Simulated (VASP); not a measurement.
# Rb3Na (Fm-3m) in VASP: single point with PBEsol

Aim: the single point of Rb3Na with PBEsol.

Everything below comes from runs of VASP 6.6.1. Logs are shortened: lines on timing, memory, paths and dates and some standing lists are left out, and cuts for length are marked.

## Step 1: The cell of the first run

It takes space group Fm-3m (No. 225, cubic). Conventional cell: a = 10.672 Å, b = 10.672 Å, c = 10.672 Å, α = 90.00°, β = 90.00°, γ = 90.00°.

## Step 2: Single point, PBEsol

File INCAR:

```
SYSTEM = Rb3Na
  PREC = Accurate
  ENCUT = 500
  EDIFF = 1E-6
  ISMEAR = 1
  SIGMA = 0.1
  LREAL = .False.
  LASPH = .True.
  NELM = 120
  ALGO = Normal
  ISIF = 2
  LWAVE = .False.
  LCHARG = .True.
  GGA = PS
  LELF = .True.
  LVHAR = .True.
  NBANDS = 25
  GGA_COMPAT = .False.
```

File KPOINTS:

```
Automatic mesh
0
Gamma
  4 4 4
  0 0 0
```

File POSCAR:

```
Rb3Na
1.0
    0.0000000000      5.3358180000      5.3358180000
    5.3358180000      0.0000000000      5.3358180000
    5.3358180000      5.3358180000      0.0000000000
Rb Na
3 1
Direct
    0.2500000000      0.2500000000      0.2500000000
    0.7500000000      0.7500000000      0.7500000000
    0.5000000000      0.5000000000      0.5000000000
    0.0000000000      0.0000000000      0.0000000000
```

Potentials or basis: VASP PAW PBE potentials, release 64 (Rb_sv, Na_pv).

Command:

```sh
> cat potpaw_PBE.64/Rb_sv/POTCAR potpaw_PBE.64/Na_pv/POTCAR > POTCAR
> mpirun -np 1 vasp_std > vasp.out
```

OUTCAR:

```text
SYSTEM = Rb3Na
   PREC = Accurate
   ENCUT = 500
   EDIFF = 1E-6
   ISMEAR = 1
   LREAL = .False.
   LASPH = .True.
   NELM = 120
   ISIF = 2
   GGA = PS

 ion  position               nearest neighbor table
   1  0.250  0.250  0.250-   3 4.62   3 4.62   3 4.62   3 4.62   2 5.34   2 5.34   2 5.34   2 5.34
                             2 5.34   2 5.34
   2  0.750  0.750  0.750-   3 4.62   3 4.62   3 4.62   3 4.62   1 5.34   1 5.34   1 5.34   1 5.34
                             1 5.34   1 5.34
   3  0.500  0.500  0.500-   1 4.62   1 4.62   1 4.62   1 4.62   2 4.62   2 4.62   2 4.62   2 4.62

   4  0.000  0.000  0.000-

  LATTYP: Found a face centered cubic cell.
 ALAT       =    10.6716360000

  Lattice vectors:

 A1 = (   0.0000000000,   5.3358180000,   5.3358180000)
 A2 = (   5.3358180000,   0.0000000000,   5.3358180000)
 A3 = (   5.3358180000,   5.3358180000,   0.0000000000)

Analysis of symmetry for initial positions (statically):
=====================================================================
 Subroutine PRICEL returns:
 Original cell was already a primitive cell.

 Routine SETGRP: Setting up the symmetry group for a
 face centered cubic supercell.

 Subroutine GETGRP returns: Found 48 space group operations
 (whereof 48 operations were pure point group operations)
 out of a pool of 48 trial point group operations.

The static configuration has the point symmetry O_h .

Analysis of symmetry for dynamics (positions and initial velocities):
=====================================================================
 Subroutine PRICEL returns:
 Original cell was already a primitive cell.

 Routine SETGRP: Setting up the symmetry group for a
 face centered cubic supercell.

 Subroutine GETGRP returns: Found 48 space group operations
 (whereof 48 operations were pure point group operations)
 out of a pool of 48 trial point group operations.

The dynamic configuration has the point symmetry O_h .

 Subroutine INISYM returns: Found 48 space group operations
 (whereof 48 operations are pure point group operations),
 and found     1 'primitive' translations

----------------------------------------------------------------------------------------

                                     Primitive cell

  volume of cell :     303.8317

  direct lattice vectors                    reciprocal lattice vectors
     0.000000000  5.335818000  5.335818000    -0.093706345  0.093706345  0.093706345
     5.335818000  0.000000000  5.335818000     0.093706345 -0.093706345  0.093706345
     5.335818000  5.335818000  0.000000000     0.093706345  0.093706345 -0.093706345

  length of vectors
     7.545986182  7.545986182  7.545986182     0.162304150  0.162304150  0.162304150

  position of ions in fractional coordinates (direct lattice)
     0.250000000  0.250000000  0.250000000
     0.750000000  0.750000000  0.750000000
     0.500000000  0.500000000  0.500000000
     0.000000000  0.000000000  0.000000000

  ion indices of the primitive-cell ions
   primitive index   ion index
                 1           1
                 2           2
                 3           3
                 4           4

----------------------------------------------------------------------------------------

 KPOINTS: Automatic mesh

Automatic generation of k-mesh.
 Grid dimensions read from file:
 generate k-points for:    4    4    4

 Generating k-lattice:

  Cartesian coordinates                     Fractional coordinates (reciprocal lattice)
    -0.023426586  0.023426586  0.023426586     0.250000000  0.000000000  0.000000000
     0.023426586 -0.023426586  0.023426586     0.000000000  0.250000000  0.000000000
     0.023426586  0.023426586 -0.023426586     0.000000000  0.000000000  0.250000000

  Length of vectors
     0.040576037  0.040576037  0.040576037

  Shift w.r.t. Gamma in fractional coordinates (k-lattice)
     0.000000000  0.000000000  0.000000000

 Subroutine IBZKPT returns following result:
 ===========================================

 Found      8 irreducible k-points:

 Following reciprocal coordinates:
            Coordinates               Weight
  0.000000  0.000000  0.000000      1.000000
  0.250000  0.000000  0.000000      8.000000
  0.500000  0.000000  0.000000      4.000000
  0.250000  0.250000  0.000000      6.000000
  0.500000  0.250000  0.000000     24.000000
 -0.250000  0.250000  0.000000     12.000000
  0.500000  0.500000  0.000000      3.000000
 -0.250000  0.500000  0.250000      6.000000
   k-points           NKPTS =      8   k-points in BZ     NKDIM =      8   number of bands    NBANDS=     25
   number of dos      NEDOS =    301   number of ions     NIONS =      4
   total plane-waves  NPLWV = 175616
   dimension x,y,z NGX =    56 NGY =   56 NGZ =   56
   dimension x,y,z NGXF=   112 NGYF=  112 NGZF=  112
   ions per type =               3   1
   NGX,Y,Z   is equivalent  to a cutoff of  12.34, 12.34, 12.34 a.u.
   NGXF,Y,Z  is equivalent  to a cutoff of  24.67, 24.67, 24.67 a.u.
 SYSTEM =  Rb3Na
   PREC   = accura    normal or accurate (medium, high low for compatibility)
   ISTART =      0    job   : 0-new  1-cont  2-samecut
   ICHARG =      2    charge: 1-file 2-atom 10-const
   ISPIN  =      1    spin polarized calculation?
   LNONCOLLINEAR =      F non collinear calculations
   LSORBIT =      F    spin-orbit coupling
   LASPH  =      T    aspherical Exc in radial PAW
   ENCUT  =  500.0 eV  36.75 Ry    6.06 a.u.  13.76 13.76 13.76*2*pi/ulx,y,z
   NELM   =    120;   NELMIN=  2; NELMDL= -5     # of ELM steps
   EDIFF  = 0.1E-05   stopping-criterion for ELM
   LREAL  =      F    real-space projection
   EDIFFG = 0.1E-04   stopping-criterion for IOM
   NSW    =      0    number of steps for IOM
   IBRION =     -1    ionic relax: 0-MD 1-quasi-New 2-CG
   NFREE  =      0    steps in history (QN), initial steepest desc. (CG)
   ISIF   =      2    stress and relaxation
   ISYM   =      2    0-nonsym 1-usesym 2-fastsym
   POTIM  = 0.5000    time-step for ionic-motion
   TEBEG  =    0.0;   TEEND  =   0.0 temperature during run
   PSTRESS=    0.0 pullay stress
   NELECT =      34.0000    total number of electrons
   NUPDOWN=      -1.0000    fix difference up-down
   EMIN   =  10.00;   EMAX   =-10.00  energy-range for DOS
   EFERMI =   0.00;   METHOD = LEGACY
   ISMEAR =     1;   SIGMA  =   0.10  broadening in eV -4-tet -1-fermi 0-gaus
   EFERMI_NEDOS =   21; number of points for ismear=-14 and -15
   IALGO  =     38    algorithm
   IMIX   =      4    mixing-type and parameters
     AMIX     =   0.40;   BMIX     =  1.00
     AMIX_MAG =   1.60;   BMIX_MAG =  1.00
  volume/ion in A,a.u.               =      75.96       512.59
  Fermi-wavevector in a.u.,A,eV,Ry     =   0.788903  1.490810  8.467824  0.622368
  Thomas-Fermi vector in A             =   1.893937
   LORBIT       =      0    0 simple, 1 ext, 2 COOP (PROOUT), +10 PAW based schemes
   GGA     = PS    functional components
   LHFCALC =     F    Hartree Fock is set to
   AEXX    =    0.0000 exact exchange contribution
   IVDW    =     0    specifies the selected vdW correction
   LEPSILON=     F    determine dielectric tensor
   LRPA    =     F    only Hartree local field effects (RPA)
 non-spin polarized calculation
 Methfessel and Paxton  Order N= 1 SIGMA  =   0.10
  energy-cutoff  :      500.00
  volume of cell :      303.83
 maximum number of plane-waves:      7768
   NGX = 27   NGY = 27   NGZ = 27

 number of electron      33.9999993 magnetization

 Free energy of the ion-electron system (eV)
  ---------------------------------------------------
  ext. energy  EPLUGINS =         0.00000000
  ---------------------------------------------------
  free energy    TOTEN  =        -4.35166777 eV

  energy without entropy =       -4.35418429  energy(sigma->0) =       -4.35250661

 E-fermi :   0.0604     XC(G=0):  -5.7173

 val. band max:       -0.1504565898   @ k =  -0.2500   0.2500   0.0000
 cond. band min:       0.0791230624   @ k =  -0.2500   0.2500   0.0000
 fundamental gap:      0.2295796522
 Fermi energy:         0.0603669517

 k-point     1 :       0.0000    0.0000    0.0000
  band No.  band energies     occupation
      1     -28.8840      2.00000
      2     -28.7648      2.00000
      3     -28.7634      2.00000
      4     -25.1206      2.00000
      5     -25.1206      2.00000
      6     -25.1206      2.00000
[... 17 lines left out ...]
     24       1.8007     -0.00000
     25       2.1606      0.00000

 k-point     2 :       0.2500    0.0000    0.0000
  band No.  band energies     occupation
      1     -28.8838      2.00000
      2     -28.7647      2.00000
      3     -28.7637      2.00000
      4     -25.1206      2.00000
      5     -25.1206      2.00000
      6     -25.1206      2.00000
[... 17 lines left out ...]
     24       2.0463     -0.00000
     25       2.5718      0.00000

 k-point     3 :       0.5000    0.0000    0.0000
  band No.  band energies     occupation
      1     -28.8837      2.00000
      2     -28.7643      2.00000
      3     -28.7642      2.00000
      4     -25.1206      2.00000
      5     -25.1206      2.00000
      6     -25.1206      2.00000
[... 17 lines left out ...]
     24       2.4734      0.00000
     25       2.4734      0.00000

 k-point     4 :       0.2500    0.2500    0.0000
  band No.  band energies     occupation
      1     -28.8838      2.00000
      2     -28.7647      2.00000
      3     -28.7637      2.00000
      4     -25.1206      2.00000
      5     -25.1206      2.00000
      6     -25.1206      2.00000
[... 17 lines left out ...]
     24       2.3597      0.00000
     25       3.1706      0.00000

 k-point     5 :       0.5000    0.2500    0.0000
  band No.  band energies     occupation
      1     -28.8837      2.00000
      2     -28.7645      2.00000
      3     -28.7641      2.00000
      4     -25.1206      2.00000
      5     -25.1206      2.00000
      6     -25.1206      2.00000
[... 17 lines left out ...]
     24       2.6212      0.00000
     25       2.6818      0.00000

 k-point     6 :      -0.2500    0.2500    0.0000
  band No.  band energies     occupation
      1     -28.8837      2.00000
      2     -28.7645      2.00000
      3     -28.7640      2.00000
      4     -25.1206      2.00000
      5     -25.1206      2.00000
      6     -25.1206      2.00000
[... 17 lines left out ...]
     24       2.3194      0.00000
     25       2.8138      0.00000

 k-point     7 :       0.5000    0.5000    0.0000
  band No.  band energies     occupation
      1     -28.8836      2.00000
      2     -28.7646      2.00000
      3     -28.7640      2.00000
      4     -25.1206      2.00000
      5     -25.1206      2.00000
      6     -25.1206      2.00000
[... 17 lines left out ...]
     24       2.8749      0.00000
     25       2.9948      0.00000

 k-point     8 :      -0.2500    0.5000    0.2500
  band No.  band energies     occupation
      1     -28.8836      2.00000
      2     -28.7643      2.00000
      3     -28.7643      2.00000
      4     -25.1206      2.00000
      5     -25.1206      2.00000
      6     -25.1206      2.00000
[... 17 lines left out ...]
     24       2.9376      0.00000
     25       3.1497      0.00000

------------------------ aborting loop because EDIFF is reached ----------------------------------------

  FORCE on cell =-STRESS in cart. coord.  units (eV):
  Direction    XX          YY          ZZ          XY          YZ          ZX
  --------------------------------------------------------------------------------------
  -------------------------------------------------------------------------------------
  Total       -0.3756757     -0.3756757     -0.3756757     -0.0000000      0.0000000     -0.0000000
  in kB       -1.9810282     -1.9810282     -1.9810282     -0.0000000      0.0000000     -0.0000000
  external PRESSURE =      -1.9810282 kB  Pullay stress =       0.0000000 kB

 VOLUME and BASIS-vectors are now :
 -----------------------------------------------------------------------------
  energy-cutoff  :      500.00
  volume of cell :      303.83
      direct lattice vectors                 reciprocal lattice vectors
     0.000000000  5.335818000  5.335818000    -0.093706345  0.093706345  0.093706345
     5.335818000  0.000000000  5.335818000     0.093706345 -0.093706345  0.093706345
     5.335818000  5.335818000  0.000000000     0.093706345  0.093706345 -0.093706345

 POSITION                                       TOTAL-FORCE (eV/Angst)
 -----------------------------------------------------------------------------------
      2.66791      2.66791      2.66791         0.000000      0.000000      0.000000
      8.00373      8.00373      8.00373        -0.000000     -0.000000     -0.000000
      5.33582      5.33582      5.33582        -0.000000      0.000000     -0.000000
      0.00000      0.00000      0.00000        -0.000000      0.000000     -0.000000
 -----------------------------------------------------------------------------------
    total drift:                                0.000000      0.000000      0.000000

  FREE ENERGIE OF THE ION-ELECTRON SYSTEM (eV)
  ---------------------------------------------------
  free  energy   TOTEN  =        -4.3516677732 eV

  energy  without entropy=       -4.3541842945  energy(sigma->0) =       -4.35250661
```

Run time: 61 s. Hardware: 1 thread of Intel Xeon Platinum 8488C (Sapphire Rapids), shared host; peak memory 0.42 GiB.

What came out:

```
Free energy            : -4.3517 eV
Pressure               : -0.2 GPa
Band gap on the k mesh : zero (band 17 reaches 1.18 eV, above the bottom of band 18 at -0.28 eV)
```

Caveat: the PAW data sets were made with another functional, which shifts forces and pressure a little.
